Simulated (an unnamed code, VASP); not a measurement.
# Cu2S in two plane-wave programs, part 2 of 2

Wanted: the spread between two codes on one cell, functional and k mesh. Of the first pair: The cell is taken from a series of runs on this material, whose earlier steps may have relaxed, scaled, displaced or heated it; both programs get it as it stands.

VASP 6.6.1 and the unnamed code.

So far: Set-up; VASP: relaxation of cell and atoms, PBEsol, pair 1; the unnamed code: relaxation of cell and atoms, PBEsol, pair 1; Comparison.

## 5. VASP: relaxation of cell and atoms, PBEsol, pair 2

Level of this step: PBEsol, no spin polarisation; plane waves and PAW (Cu, S) (VASP).

The relaxed volume is the usual yardstick between codes: in a stiff, nearly cubic crystal its relative difference is about their pressure difference at one cell divided by the bulk modulus. Its start cell is another than that of the pair before, and may be another structure of the material.

The input, INCAR:

```
SYSTEM = Cu2S
PREC = Accurate
ENCUT = 600
EDIFF = 1E-07
NELM = 120
ISMEAR = 0
SIGMA = 0.1
LREAL = .FALSE.
ALGO = Normal
GGA = PS
NBANDS = 20
LASPH = .TRUE.
LORBIT = 11
LWAVE = .FALSE.
LCHARG = .FALSE.
ISIF = 3
IBRION = 2
NSW = 80
EDIFFG = -0.005
GGA_COMPAT = .FALSE.
NELMIN = 4
KPAR = 2
```

The input, POSCAR:

```
Cu2S
1.0
    0.0000000000      2.7389510948      2.7389510948
    2.7389510948      0.0000000000      2.7389510948
    2.7389510948      2.7389510948      0.0000000000
Cu S
2 1
Direct
    0.7500000000      0.7500000000      0.7500000000
    0.2500000000      0.2500000000      0.2500000000
    0.0000000000      0.0000000000      0.0000000000
```

The input, KPOINTS:

```
Automatic mesh
0
Gamma
14 14 14
0 0 0
```

Potentials, in the order of the species: Cu and S (PBE family, release 64).

Launch:

```sh
$ mpirun -np 2 vasp_std
```

Numbers of over 12 decimals in the logs are rounded to 6 here.

What it wrote:

```text
[banner, memory and clock lines left out]
running    2 mpi-ranks, on    1 nodes
[...]
[... a notice as in an earlier step ...]

 LDA part: xc-table for (Slater+PW92), standard interpolation
 POSCAR, INCAR and KPOINTS ok, starting setup
[...]
entering main loop
       N       E                     dE             d eps       ncg     rms          rms(c)
DAV:   1     0.195492885045E+03    0.19549E+03   -0.14197E+04  4256   0.234E+03
DAV:   2     0.124079486563E+01   -0.19425E+03   -0.18645E+03  4184   0.359E+02
DAV:   3    -0.142733952604E+02   -0.15514E+02   -0.14906E+02  5204   0.120E+02
DAV:   4    -0.148655706730E+02   -0.59218E+00   -0.58793E+00  5816   0.216E+01
[...]
DAV:  13    -0.132774430576E+02    0.23833E-05   -0.99952E-06  6640   0.662E-02    0.484E-03
DAV:  14    -0.132774432619E+02   -0.20423E-06   -0.21689E-06  6576   0.266E-02    0.610E-03
DAV:  15    -0.132774432443E+02    0.17570E-07   -0.12392E-07  3080   0.855E-03
   1 F= -.13277443E+02 E0= -.13277234E+02  d E =-.132774E+02
[...]
DAV:   6    -0.132774348954E+02    0.42737E-06   -0.80350E-07  6472   0.148E-02    0.118E-03
DAV:   7    -0.132774348745E+02    0.20987E-07   -0.51846E-08  2632   0.172E-03
   2 F= -.13277435E+02 E0= -.13277227E+02  d E =0.836985E-05
 trial-energy change:    0.000008  1 .order    0.000004   -0.000011    0.000019
 step:   0.2169(harm=  0.3643)  dis= 0.00000  next Energy=   -13.277444 (dE=-0.114E-05)
[...]
N       E                     dE             d eps       ncg     rms          rms(c)
DAV:   1    -0.132776051898E+02   -0.17029E-03   -0.23731E-03  4624   0.109E+00    0.107E-01
DAV:   2    -0.132775069148E+02    0.98275E-04   -0.13855E-03  4596   0.985E-01    0.432E-02
DAV:   3    -0.132774476902E+02    0.59225E-04   -0.26105E-04  4648   0.455E-01    0.167E-02
DAV:   4    -0.132774436155E+02    0.40747E-05   -0.93821E-06  6460   0.312E-02    0.780E-03
DAV:   5    -0.132774429525E+02    0.66300E-06   -0.15885E-06  7048   0.315E-02    0.246E-03
DAV:   6    -0.132774427451E+02    0.20742E-06   -0.39856E-07  5380   0.109E-02    0.792E-04
DAV:   7    -0.132774427608E+02   -0.15706E-07   -0.10847E-07  2940   0.245E-03
   3 F= -.13277443E+02 E0= -.13277234E+02  d E =0.483540E-06
[...]
reached required accuracy - stopping structural energy minimisation
```

OUTCAR, selected parts (step 5):

```text
  Total        0.0037578      0.0037578      0.0037578     -0.0000000      0.0000000     -0.0000000
  in kB        0.1465315      0.1465315      0.1465315     -0.0000000      0.0000000     -0.0000000
  external PRESSURE =       0.1465315 kB  Pullay stress =       0.0000000 kB

 POSITION                                       TOTAL-FORCE (eV/Angst)
 -----------------------------------------------------------------------------------
      4.10821      4.10821      4.10821        -0.000000      0.000000     -0.000000
      1.36940      1.36940      1.36940         0.000000      0.000000      0.000000
      0.00000      0.00000     -0.00000        -0.000000     -0.000000     -0.000000
 -----------------------------------------------------------------------------------
    total drift:                               -0.000000     -0.000000      0.000000

  FREE ENERGIE OF THE ION-ELECTRON SYSTEM (eV)
  ---------------------------------------------------
  free  energy   TOTEN  =       -13.2774427608 eV

  energy  without entropy=      -13.2770251823  energy(sigma->0) =      -13.27723397

[... 1 part as in an earlier step ...]

[... 3 further parts left out ...]
[key lines of the parts left out:]
E-fermi :   7.8466
```

## 6. The unnamed code: relaxation of cell and atoms, PBEsol, pair 2

Its own start cell and the same functional, mesh and smearing now go to the unnamed code, which takes its cutoff from its data sets.

The two relaxations start from unlike cells of this crystal, so only their ends are compared.

The input, input.yaml:

```yaml
crystal:
  lattice:
    - [0.0, 2.776478, 2.776478]
    - [2.776478, 0.0, 2.776478]
    - [2.776478, 2.776478, 0.0]
  atoms:
    - { symbol: Cu, position: [0.75, 0.75, 0.75] }
    - { symbol: Cu, position: [0.25, 0.25, 0.25] }
    - { symbol: S, position: [0.0, 0.0, 0.0] }
kpoints:
  mp_grid: { grid: [14, 14, 14] }
hamiltonian:
  xc: pbesol
  pseudopotentials: { kind: paw, paw: { folder: soft_1 }, xc_functional: pbe }
scf:
  occupations: { method: gaussian, width: 0.1 }
output:
  forces: true
  stress: true
  eigenvalues: true
relax:
  adjacent_minimum: "off"
  f_tol: 0.005
  max_steps: 80
  cell: { stress_tol: 0.05 }
```

Launch:

```sh
$ dft run input.yaml --threads 4 --pin off --max-ram 10240MiB --backend cpu --events-out ev --progress --plain --runs-dir out
```

What it wrote:

```text
[...]
Crystal: 3 atoms, lattice volume = 42.807 Å³
Basis set: ecut = 420 eV, 869 PW (Γ), exchange–correlation on 54×54×54 points (8 copies of the dense FFT grid, shifted against one another)
Bands: 27, of which v1, the nominal top of the filled ones, is band 22 counted from 1 (21 counted from 0)
Symmetry: 48 space group operations
[...]
k-points: 104 of 2744
[...]
k-point 103: bands = [... 18 lower, 10.8236, 10.9103, 11.6941, 11.7077, 17.1408, 17.4424, 18.6376, 18.7149, ... 1 higher]
--- Relaxed structure (4 steps of the walk, 4 accepted, 1 SCFs on fresh bases) ---
[...]
cell:  # Å, volume = 40.9434 Å³
    - [0, 2.735592, 2.735592]
    - [2.735592, 0, 2.735592]
    - [2.735592, 2.735592, 0]
  atoms:
    - { symbol: Cu, position: [0.75, 0.75, 0.75] }
    - { symbol: Cu, position: [0.25, 0.25, 0.25] }
    - { symbol: S, position: [0, 0, 0] }
[key lines of the parts left out:]
SCF converged after 8 iterations
Free energy (F): -14062.698559 eV
Fermi energy:    13.552758 eV
P = ⅓ Tr σ = -0.0030 GPa (-0.030 kbar)
```

The job ended after 8.2 s (4 threads of Arm Neoverse V2, shared host; peak memory 0.42 GiB).

## 7. Side by side

What differs besides the data sets and the points named for the pairs above, as far as they apply: the data sets hold 44 valence electrons in the unnamed code (on its PAW soft_1 files) and 28 in VASP. Total energies have different zeros and are not compared.

The two programs side by side:

```csv
quantity,unnamed code,VASP,difference
volume (Å³),40.94,41.09,-0.35 %
"edge a after relaxation, in the typed setting (Å)",3.869,3.873,-0.12 %
```

## 8. Results

```json
{
  "difference in volume (relaxation of cell and atoms, PBEsol, pair 1)": "-0.38 %",
  "difference in volume (relaxation of cell and atoms, PBEsol, pair 2)": "-0.35 %"
}
```

What this shows: The difference in volume is -0.38 % (relaxation of cell and atoms, PBEsol, pair 1), within the 1.2 % picked in this series as the mark of a large difference, as far as the stopping tolerances let one tell. The data sets hold unlike numbers of valence electrons (44 in the unnamed code and 28 in VASP), so part of the differences may come from the potentials. Such differences can come from data sets, numerical settings and the points named under the comparisons, not from the functional's error against experiment.

[Lines on the potential files, build, host, timing and source positions are cut from VASP's logs without a mark.]

[Logs are printed without paths, hosts, clocks, repeated set-up lines and the standing remarks that a program may print on its own settings, such as how far it seeks lower states.]

[Hosts, paths, dates, database ids (printed as entryN), source tags and the programs' standing remarks are cut or masked in the printed files.]

[VASP runs that did not converge can be left out without a line of their own.]
